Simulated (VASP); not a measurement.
# Settings for PbTe: local potentials

PbTe, Pm-3m (no. 221), 2 atoms in the cell. PBE, local potentials; PAW potentials Pb_d, Te (PBE set). VASP 6.6.1.

Wanted: top filled level over the potential at the emptiest point within 0.02 eV; mean exchange-correlation potential within 0.02 eV.

POSCAR:
```
TePb
1.0
    4.0022870000      0.0000000000      0.0000000000
    0.0000000000      4.0022870000      0.0000000000
    0.0000000000      0.0000000000      4.0022870000
Pb Te
1 1
Direct
    0.0000000000      0.0000000000      0.0000000000
    0.5000000000      0.5000000000      0.5000000000
```

The series start from Cutoff ENCUT (eV): 500; k mesh: 5 × 5 × 5; PREC: Accurate; ADDGRID: default. Each series keeps the choices made before it, and each single choice may use up half of a tolerance.

## Cutoff ENCUT (eV)

| Cutoff ENCUT (eV) | Top filled level over the potential at the emptiest point (eV) | Mean exchange-correlation potential (eV) | Time (s) |
|---|---|---|---|
| 250 | -3.496 | -9.691 | 6.9 |
| 300 | -3.496 | -9.691 | 10 |
| 350 | -3.495 | -9.690 | 7.7 |
| 400 | -3.504 | -9.690 | 12 |
| 500 | -3.496 | -9.690 | 16 |
| 600 | -3.503 | -9.690 | 14 |
| 750 (reference) | -3.500 | -9.690 | 22 |

## k mesh

| k mesh | Top filled level over the potential at the emptiest point (eV) | Mean exchange-correlation potential (eV) | Time (s) |
|---|---|---|---|
| 2 × 2 × 2 | -3.222 | -9.673 | 6.5 |
| 3 × 3 × 3 | -3.202 | -9.663 | 5.7 |
| 4 × 4 × 4 | -3.066 | -9.670 | 9.6 |
| 5 × 5 × 5 | -3.496 | -9.691 | 6.9 |
| 6 × 6 × 6 | -3.241 | -9.687 | 8.1 |
| 8 × 8 × 8 | -3.196 | -9.682 | 11 |
| 10 × 10 × 10 (reference) | -3.324 | -9.686 | 14 |

## PREC

| PREC | Top filled level over the potential at the emptiest point (eV) | Mean exchange-correlation potential (eV) | Time (s) |
|---|---|---|---|
| Accurate | -3.324 | -9.686 | 14 |
| Normal | -3.331 | -9.686 | 8.2 |
| Single | -3.311 | -9.686 | 12 |

## ADDGRID

| ADDGRID | Top filled level over the potential at the emptiest point (eV) | Mean exchange-correlation potential (eV) | Time (s) |
|---|---|---|---|
| default | -3.331 | -9.686 | 8.2 |
| yes | -3.331 | -9.686 | 9.8 |

## Question

The rows run from the loosest to the tightest. For each series: choose the loosest value from which every tighter one stays within half of the tolerance; for a choice without an order, such as the algorithm, keep the first row unless others stay within half of the tolerance and are at least 30 % faster, and then take the fastest.

## Answer

- Cutoff ENCUT (eV): 250
- k mesh: 10 × 10 × 10, the tightest run, since the next looser one already misses (convergence isn't shown beyond it)
- PREC: Normal
- ADDGRID: default

## All choices together

| Input | Top filled level over the potential at the emptiest point (eV) | Mean exchange-correlation potential (eV) | Time (s) |
|---|---|---|---|
| program defaults, k points 0.5 per Å apart (naive) | -3.118 | -9.677 | 3.0 |
| chosen settings | -3.331 | -9.686 | 8.2 |
| reference settings throughout | -3.328 | -9.685 | 45 |

The chosen settings stay within the tolerance of the reference run, but the reference itself isn't shown to be converged in: k mesh.

## The input

INCAR.step1:
```
SYSTEM = TePb
ALGO = Normal
EDIFF = 1E-6
ENCUT = 250
GGA = PE
ISMEAR = 0
KPAR = 2
LASPH = .True.
LCHARG = .False.
LREAL = .False.
LVHAR = .True.
LWAVE = .True.
NBANDS = 17
NELM = 120
PREC = Normal
SIGMA = 0.02
```

INCAR.step2, as INCAR.step1 but for:
```
- LVHAR = .True.
- LWAVE = .True.
+ ISTART = 1
+ LVTOT = .True.
+ LWAVE = .False.
```

KPOINTS:
```
Automatic mesh
0
Gamma
  10 10 10
  0 0 0
```

Commands (each step's output is kept before the next begins):
```
cat potpaw_PBE.64/Pb_d/POTCAR potpaw_PBE.64/Te/POTCAR > POTCAR
cp INCAR.step1 INCAR
mpirun -np 2 vasp_std > vasp.out
cp INCAR.step2 INCAR
mpirun -np 2 vasp_std > vasp.out
```

Limits: the top filled level is a Fermi level here, which hangs on k mesh and smearing in either direction.

The chosen input took VASP 6.6.1 8.2 s on 2 cores (Intel Xeon Platinum 8259CL @ 2.50GHz (Skylake/Cascade Lake)), a shared host.

## An input that fails: LVHAR left on beside LVTOT in the second step, whose file then holds the electrostatic part alone

It runs to its end, but against the starting run it is off by 0.000 eV in the top filled level over the potential at the emptiest point, 9.690 eV in the mean exchange-correlation potential.

Changed tags against the starting input:
```
(step 2)
+ LVHAR = True
```
